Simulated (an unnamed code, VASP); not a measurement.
# Y3GaC: VASP beside the unnamed code, part 3 of 3

Wanted: the spread between two codes on one cell, functional and k mesh. The cell is taken from a series of runs on this material, whose earlier steps may have relaxed, scaled, displaced or heated it; both programs get it as it stands.

VASP 6.6.1 and the unnamed code.

So far: Starting point; VASP: zone-centre phonons, PBEsol.

## (3) the unnamed code: zone-centre phonons, PBEsol

Level of this step: the unnamed code beside VASP: Kohn-Sham DFT, plane waves, PBEsol (unnamed code).

The unnamed code runs on its PAW soft_1 files.

The same cell, functional, mesh and smearing now go to the unnamed code, which takes its cutoff from its data sets.

The input, input.yaml:

```yaml
crystal:
  lattice:
    - [4.8538586106, 0.0, 0.0]
    - [0.0, 4.8538586106, 0.0]
    - [0.0, 0.0, 4.8538586106]
  atoms:
    - { symbol: "Y", position: [0.5, 0.0, 0.5] }
    - { symbol: "Y", position: [0.5, 0.5, 0.0] }
    - { symbol: "Y", position: [0.0, 0.5, 0.5] }
    - { symbol: Ga, position: [0.0, 0.0, 0.0] }
    - { symbol: C, position: [0.5, 0.5, 0.5] }
kpoints:
  mp_grid: { grid: [8, 8, 8] }
hamiltonian:
  xc: pbesol
  pseudopotentials: { kind: paw, paw: { folder: soft_1 }, xc_functional: pbe }
scf:
  occupations: { method: methfessel_paxton, width: 0.2 }
output:
  eigenvalues: true
phonons:
  method: dfpt
  qmesh: [2, 2, 2]
  temperatures: { t_max: 1000, t_step: 50 }
  qpath:
    path:
      - [[0.0, 0.0, 0.0], [0.0, 0.5, 0.0], [0.5, 0.5, 0.0], [0.0, 0.0, 0.0], [0.5, 0.5, 0.5], [0.0, 0.5, 0.0]]
      - [[0.5, 0.5, 0.5], [0.5, 0.5, 0.0]]
    npoints: 10
```

Run with:

```bash
$ dft run input.yaml --threads 4 --pin off --max-ram 10240MiB --backend cpu --events-out ev --progress --plain --runs-dir out
```

Numbers of over 12 decimals in the logs are rounded to 6 here.

The log of the run:

```text
Engine: dft, x86_64-unknown-linux-gnu
Pseudopotentials: kind: paw
Pseudopotential: Y, paw, valence charge 11, recommended cutoff 420 eV (normal), soft_1/Y.paw
Pseudopotential: Ga, paw, valence charge 13, recommended cutoff 420 eV (normal), soft_1/Ga.paw
Pseudopotential: C, paw, valence charge 4, recommended cutoff 420 eV (normal), soft_1/C.paw
Functional definition: PBEsol
  exchange = pbesol_x
  correlation = pbesol_c
Crystal: 5 atoms, lattice volume = 114.357 Å³
Basis set: ecut = 420 eV, 2205 PW (Γ), exchange–correlation on 72×72×72 points (8 copies of the dense FFT grid, shifted against one another)
Bands: 30, of which v1, the nominal top of the filled ones, is band 25 counted from 1 (24 counted from 0)
Symmetry: 48 space group operations
k-points: 35 of 512
Non-local potential: Y, projectors of the file, l = 0: 3, l = 1: 2, l = 2: 2, l = 3: 1
Non-local potential: Ga, projectors of the file, l = 0: 2, l = 1: 2, l = 2: 3, l = 3: 1
Non-local potential: C, projectors of the file, l = 0: 2, l = 1: 2, l = 2: 1
PAW form: soft (Blöchl's): semilocal exchange-correlation on the pseudo side does not see the compensation charge
PAW frozen core: Y, regenerated for the run's functional, and the local potential with it (the file was generated under x = pbe(κ = 0.804, μ = 0.219515), c = pbe(β = 0.066725))
PAW frozen core: Ga, regenerated for the run's functional, and the local potential with it (the file was generated under x = pbe(κ = 0.804, μ = 0.219515), c = pbe(β = 0.066725))
PAW frozen core: C, regenerated for the run's functional, and the local potential with it (the file was generated under x = pbe(κ = 0.804, μ = 0.219515), c = pbe(β = 0.066725))
PAW one-centre angular grid: Y, 590 points (default); XC on 64 Gauss nodes
PAW one-centre angular grid: Ga, 590 points (default); XC on 64 Gauss nodes
PAW one-centre angular grid: C, 110 points (default); XC on 64 Gauss nodes
Initial density: superposition of atomic densities (chi_scale 0.1, normalization cell, long waves kept (reshape's long-wave potential 0.00 eV rms))
Initial wavefunctions: pseudopotential atomic-orbital guess
Functional: x = pbesol(κ = 0.804, μ = 0.123457), c = pbesol(β = 0.046)
SCF iter   1: F=—  HF=-15379.796028 eV  |F-HF|=—  |Δ(HF+E_count)|=         —  Δρ=5.68e-2  dr2=9.17e0  ethr=3.10e-3  ⟨swp⟩=5.0  Hψ=4087  notcnv=0
preconditioner: auto → Kerker (q_TF=auto, 2.377 Å⁻¹)  [metal: Δε(μ)=0.008 eV  Ē_g=14.247 eV  σ=0.200 eV  W_gap=0.03  n_scr=26 (ndim 8)  ℏωp=23.0 eV  f_vac=0.000  D(μ)=4.84/eV (n_scr^D=32)]
SCF iter   2: F=—  HF=-15378.032803 eV  |F-HF|=—  |Δ(HF+E_count)|=    1.76e0  S|Δr|=    0.00e0  Δρ=2.25e-2  dr2=1.18e0  ethr=3.10e-3  ⟨swp⟩=2.4  Hψ=1974  notcnv=0  defer=11
SCF iter   3: F=—  HF=-15377.807804 eV  |F-HF|=—  |Δ(HF+E_count)|=   2.25e-1  S|Δr|=    0.00e0  Δρ=1.27e-2  dr2=3.06e-1  ethr=2.37e-3  ⟨swp⟩=2.0  Hψ=1505  notcnv=0  defer=13
SCF iter   4: F=—  HF=-15377.751060 eV  |F-HF|=—  |Δ(HF+E_count)|=   5.67e-2  S|Δr|=    0.00e0  Δρ=5.78e-3  dr2=4.10e-2  ethr=6.12e-4  ⟨swp⟩=2.0  Hψ=1640  notcnv=0  defer=13
SCF iter   5: F=—  HF=-15377.738998 eV  |F-HF|=—  |Δ(HF+E_count)|=   1.21e-2  S|Δr|=    0.00e0  Δρ=1.74e-3  dr2=3.60e-3  ethr=8.21e-5  ⟨swp⟩=2.5  Hψ=2025  notcnv=0  defer=12
SCF iter   6: F=—  HF=-15377.738111 eV  |F-HF|=—  |Δ(HF+E_count)|=   8.87e-4  S|Δr|=    0.00e0  Δρ=3.81e-4  dr2=1.23e-4  ethr=7.20e-6  ⟨swp⟩=2.3  Hψ=1454  notcnv=0  defer=12
SCF iter   7: F=—  HF=-15377.738166 eV  |F-HF|=—  |Δ(HF+E_count)|=   5.50e-5  S|Δr|=    0.00e0  Δρ=1.22e-4  dr2=2.98e-5  ethr=2.46e-7  ⟨swp⟩=2.0  Hψ=1502  notcnv=0  defer=12
SCF iter   8: F=—  HF=-15377.738158 eV  |F-HF|=—  |Δ(HF+E_count)|=   7.69e-6  S|Δr|=    0.00e0  Δρ=3.52e-5  dr2=2.46e-6  ethr=5.97e-8  ⟨swp⟩=2.0  Hψ=1472  notcnv=0  defer=12
SCF iter   9: F=—  HF=-15377.738158 eV  |F-HF|=—  |Δ(HF+E_count)|=   3.47e-7  S|Δr|=    0.00e0  Δρ=1.35e-5  dr2=3.03e-7  ethr=4.92e-9  ⟨swp⟩=2.0  Hψ=1486  notcnv=0  defer=12
SCF iter  10: F=—  HF=-15377.738158 eV  |F-HF|=—  |Δ(HF+E_count)|=   6.64e-8  S|Δr|=    0.00e0  Δρ=3.66e-6  dr2=1.12e-8  ethr=6.05e-10  ⟨swp⟩=2.0  Hψ=1314  notcnv=0  defer=12
SCF iter  11: F=—  HF=-15377.738158 eV  |F-HF|=—  |Δ(HF+E_count)|=   2.42e-9  S|Δr|=    0.00e0  Δρ=4.86e-7  dr2=1.60e-10  ethr=2.24e-11  ⟨swp⟩=2.3  Hψ=1531  notcnv=0  defer=12
SCF iter  12: F=—  HF=-15377.738158 eV  |F-HF|=—  |Δ(HF+E_count)|=  4.55e-11  S|Δr|=    0.00e0  Δρ=9.35e-8  dr2=1.01e-11  ethr=1.00e-12  ⟨swp⟩=2.0  Hψ=1289  notcnv=0  defer=12
SCF iter  13: F=-15377.738158 eV  HF=-15377.738158 eV  |F-HF|=3.64e-12  |Δ(HF+E_count)|=  3.64e-12  S|Δr|=    0.00e0  Δρ=4.77e-8  dr2=1.54e-12  ethr=1.00e-12  ⟨swp⟩=7.6  Hψ=4609  notcnv=0
SCF 1 converged in 13 iterations: F = -15377.738158 eV  dr2 = 1.54e-12
  greatest PAW one-centre occupation: 0.994 electrons in one spin orbital (limit 2), on the Ga atom at site 3 (counted from 0), in its partial waves of l = 2
Initial density: read from a saved state, or passed on in memory by an earlier SCF of this step, an earlier step, the calling program or the single point that the run made first
iter 1 solved again at ethr=5.14e-8 eV; its pass at ethr=3.10e-3 eV (dr2=2.57e-5 eV) is discarded
SCF iter   1: F=—  HF=-15377.738156 eV  |F-HF|=—  |Δ(HF+E_count)|=         —  Δρ=1.66e-7  dr2=1.78e-11  ethr=5.14e-8  ⟨swp⟩=3.5  Hψ=7302  notcnv=0
eigensolver tolerance schedule: the retry pair's looser diagonalisation over-reported the residual by 1440044.50 of it (diagonalisation noise at an unbounded share of the residual, at the tolerance the schedule requests for it); recorded, not acted on — ethr = c·dr2/N_el stays at c = 1.0e-1
preconditioner: auto → Kerker (q_TF=auto, 2.377 Å⁻¹)  [metal: Δε(μ)=0.040 eV  Ē_g=14.878 eV  σ=0.200 eV  W_gap=0.17  n_scr=26 (ndim 8)  ℏωp=23.0 eV  f_vac=0.000  D(μ)=0.87/eV (n_scr^D=0)]
SCF iter   2: F=—  HF=-15377.738158 eV  |F-HF|=—  |Δ(HF+E_count)|=   1.40e-6  S|Δr|=    0.00e0  Δρ=9.46e-8  dr2=3.33e-12  ethr=1.00e-12  ⟨swp⟩=2.4  Hψ=4191  notcnv=0
SCF iter   3: F=-15377.738158 eV  HF=-15377.738158 eV  |F-HF|=3.64e-12  |Δ(HF+E_count)|=  7.28e-12  S|Δr|=    0.00e0  Δρ=5.81e-8  dr2=1.30e-12  ethr=1.00e-12  ⟨swp⟩=1.8  Hψ=2335  notcnv=0
SCF 2 converged in 3 iterations: F = -15377.738158 eV  dr2 = 1.30e-12
phonons: the bands overlap, so this run is a metal and interpolates without the dipole-dipole term. If the crystal is really an insulator or semiconductor, its LO-TO splitting is missing
NSCF: frozen V_eff on 35 k-points
NSCF: frozen V_eff on 125 k-points
DFPT response loops at q = (0, 0, 0) (fractional): preconditioner auto → Kerker (q_TF=auto, 2.377 Å⁻¹) (partly filled bands, converged f_vac=0.000); β = 1.00, the filter's whole step (`scf.mixing.beta` (0.50) is not read by the response loops under this deck's `scf.mixing.preconditioner`; to damp them name `kerker` or `kerker_dos`, under which they read `scf.mixing.beta`, and type it under 1.00, their step now; both keys bind the ground state too); Broyden in place of MSR1
NSCF: frozen V_eff on 250 k-points
DFPT response loops at q = (0, 0, -0.5) (fractional): mixed as the last ones told, above
NSCF: frozen V_eff on 250 k-points
DFPT response loops at q = (0, -0.5, -0.5) (fractional): mixed as the last ones told, above
NSCF: frozen V_eff on 250 k-points
DFPT response loops at q = (-0.5, -0.5, -0.5) (fractional): mixed as the last ones told, above
SCF converged after 13 iterations
Stability not checked: this state was not tested for a lower state beside it, because cold or Methfessel-Paxton smearing, or corrected tetrahedra, fill the levels in a way that the test cannot read (fill_not_monotonic; see scf.lower_state_search)
Free energy (F): -15377.738158 eV
Harris-Foulkes:  -15377.738158 eV  (|F-HF|=3.64e-12)
Internal energy: -15377.757990 eV  (E = F + TS)
E sigma→0 (E₀):  -15377.743116 eV
Entropy (-TS):   0.019832 eV (3.966 meV/atom)
Fermi energy:    9.643607 eV
--- Per-component energies (eV) ---
  E_band       = -341.788281
  E_kinetic    = 1145.424206
  E_local      = -3203.417360  (includes V_loc(G=0)·N_el)
  E_nonlocal   = 13.370774
  E_hartree    = 1481.060928
  E_xc         = -642.172969
  E_vxc        = -729.774701  (∫ρ·V_xc dr)
  E_paw        = -10337.073612  (= ΣΔE_a)
  E_vpaw       = -529.512990  (= ΣTr[D̂ρ^β])
  E_aug_tail   = -0.000125  (compensation charges beyond the density's cutoff)
  E_ewald      = -3836.280231
  E_core_change = 1.330400  (= ΣΔE_core)
  E_smearing   = 0.019832  (= −TS)
  E_closure    = 0.000000  (closes the sum)
  Σ components = -15377.738158   (vs F -15377.738158, Δ=0.00e0)
--- Band table (eV; the first three rows and the last of 35) ---
  k-point 0: bands = [... 21 lower, 9.4356, 9.4356, 9.4356, 9.6751, 9.6751, 9.6751, 11.6170, 11.6170, ... 1 higher]
  k-point 1: bands = [... 21 lower, 9.2893, 9.4561, 9.4971, 9.6868, 9.6868, 9.7249, 11.0775, 11.7542, ... 1 higher]
  k-point 2: bands = [... 21 lower, 9.0759, 9.0759, 9.5910, 9.5910, 9.8444, 9.8587, 11.0194, 12.1553, ... 1 higher]
  k-point 34: bands = [... 21 lower, 6.3039, 9.5012, 9.5012, 9.5012, 11.2585, 11.2585, 11.2585, 11.8630, ... 1 higher]
--- Phonons (Γ-DFPT): 4 representative perturbations + reference (Σ response iterations 12) ---
  ASR residual: 9.329e-5 → 0.000e0 eV/Å²; symmetrization residual: 1.718e-6 eV/Å²
  ASR residual per site (eV/Å²): 1.61e-5 1.61e-5 1.61e-5 9.33e-5 2.51e-5
  Γ frequencies (cm⁻¹): 0.00 0.00 0.00 82.14 82.14 82.14 89.30 89.30 89.30 196.62 196.62 196.62 288.42 288.42 288.42
--- Phonons (arbitrary-q DFPT): 4 irreducible q on the 2×2×2 mesh ---
  q = [0.0000, 0.0000, 0.0000] (star 1, of the zone-centre solve; hermiticity 3.58e-7, symmetrization 1.32e-12): 0.00 0.00 0.00 82.14 82.14 82.14 89.30 89.30 89.30 196.62 196.62 196.62 288.42 288.42 288.42
  q = [0.0000, 0.0000, -0.5000] (star 3, 9 solved perturbations in 975 linear systems a pass and spin channel, the states on 125 of 512 k-point pairs; hermiticity 3.19e-7, symmetrization 1.15e-12): 73.69 73.69 81.48 81.48 92.12 98.36 108.67 108.67 126.21 180.51 180.51 213.00 365.72 365.72 511.02
  q = [0.0000, -0.5000, -0.5000] (star 3, 9 solved perturbations in 975 linear systems a pass and spin channel, the states on 125 of 512 k-point pairs; hermiticity 3.05e-7, symmetrization 3.28e-13): -35.67 87.38 94.67 94.67 102.91 102.91 106.74 106.74 161.72 170.05 178.48 247.03 374.79 486.15 486.15
  q = [-0.5000, -0.5000, -0.5000] (star 1, 4 solved perturbations in 350 linear systems a pass and spin channel, the states on 125 of 512 k-point pairs; hermiticity 3.93e-8, symmetrization 7.10e-12): -41.19 -41.19 -41.19 89.49 89.49 89.49 153.88 153.88 153.88 180.73 180.73 270.11 496.93 496.93 496.93
  sum rule: each row above includes the acoustic sum rule's correction from the zone centre's row sums; it moved no ω² by more than (0.75 cm⁻¹)²
  mesh force constants: q→R imaginary residual 2.51e-18; ASR residual 9.329e-5 → 0.000e0 eV/Å²; symmetrization residual 1.954e-14 eV/Å²
  interpolated dispersion: 62 rows × 15 modes
  density of states and harmonic sums: on the 14×14×14 q-mesh, interpolated from the force constants of a 2×2×2 supercell (no non-analytic term)
  largest difference from the sums on the solved wave vectors: F 2.13e-1 eV, S 2.83e-4 and C_V 7.00e-5 eV/K
  zero-point energy: 0.166341 eV/cell   skipped modes (ω ≤ 0): 52, of them read as no rigid motion or as one in doubt: 49 (3.112e-1 modes/cell left out, lowest -41.19 cm⁻¹)   left out of the sums: 2.08e-2 of the cell's modes: C_V's classical limit lies that fraction below 3 k_B per atom; for a crystal, a wire or a layer, F and S can be off by more, and a phonons.interpolated_qmesh denser along its periods is the remedy for the sampling
```

Wall time 3.5 min (4 threads of Intel Xeon Platinum 8488C (Sapphire Rapids), shared host); peak memory 1.4 GiB.

The column dr2 measures how far the density is from self-consistency, as an energy; F and HF (Harris–Foulkes) agree once it is small.

## (4) Side by side

Known differences besides the potentials themselves: VASP's run holds the zone centre alone; the cutoff is 420 eV in the unnamed code and 600 eV in VASP; the unnamed code makes its cores anew for this functional, VASP keeps those of its PBE data sets. Total energies have different zeros and are not compared.

Both answers:

| quantity | unnamed code | VASP | difference |
| --- | --- | --- | --- |
| optical mode 1 to 3 (cm⁻¹) | 82.1 | 82.3 | -0.21 % |
| optical mode 4 to 6 (cm⁻¹) | 89.3 | 90.7 | -1.53 % |
| optical mode 7 to 9 (cm⁻¹) | 196.6 | 196.6 | +0.00 % |
| optical mode 10 to 12 (cm⁻¹) | 288.4 | 289.9 | -0.50 % |

Modes are paired by rising frequency, not by their patterns, so a pair may set unlike modes beside each other; they are those without the splitting of longitudinal modes.

## (5) Results

```yaml
r_m_s_difference_of_the_optical_zone_centre_modes_each_program_s_sorted_by_frequency_zone_centre_phonons_pbesol: 1.0 cm⁻¹
difference_in_optical_mode_4_to_6_zone_centre_phonons_pbesol: -1.5 %
```

What this shows: The r.m.s. difference of the optical zone-centre modes, each program's sorted by frequency is 1.0 cm⁻¹ (zone-centre phonons, PBEsol). Among the rows given in per cent, the largest difference of the zone-centre phonons, PBEsol pair is in optical mode 4 to 6, -1.5 %. Such differences can come from data sets, numerical settings and the points named under the comparisons, not from the functional's error against experiment.

[Lines on the potential files, build, host, timing and source positions are cut from VASP's logs without a mark.]

[Logs are printed without paths, hosts, clocks, repeated set-up lines and the standing remarks that a program may print on its own settings, such as how far it seeks lower states.]

[Hosts, paths, dates, database ids (printed as entryN), source tags and the programs' standing remarks are cut or masked in the printed files.]

[VASP runs that did not converge can be left out without a line of their own.]
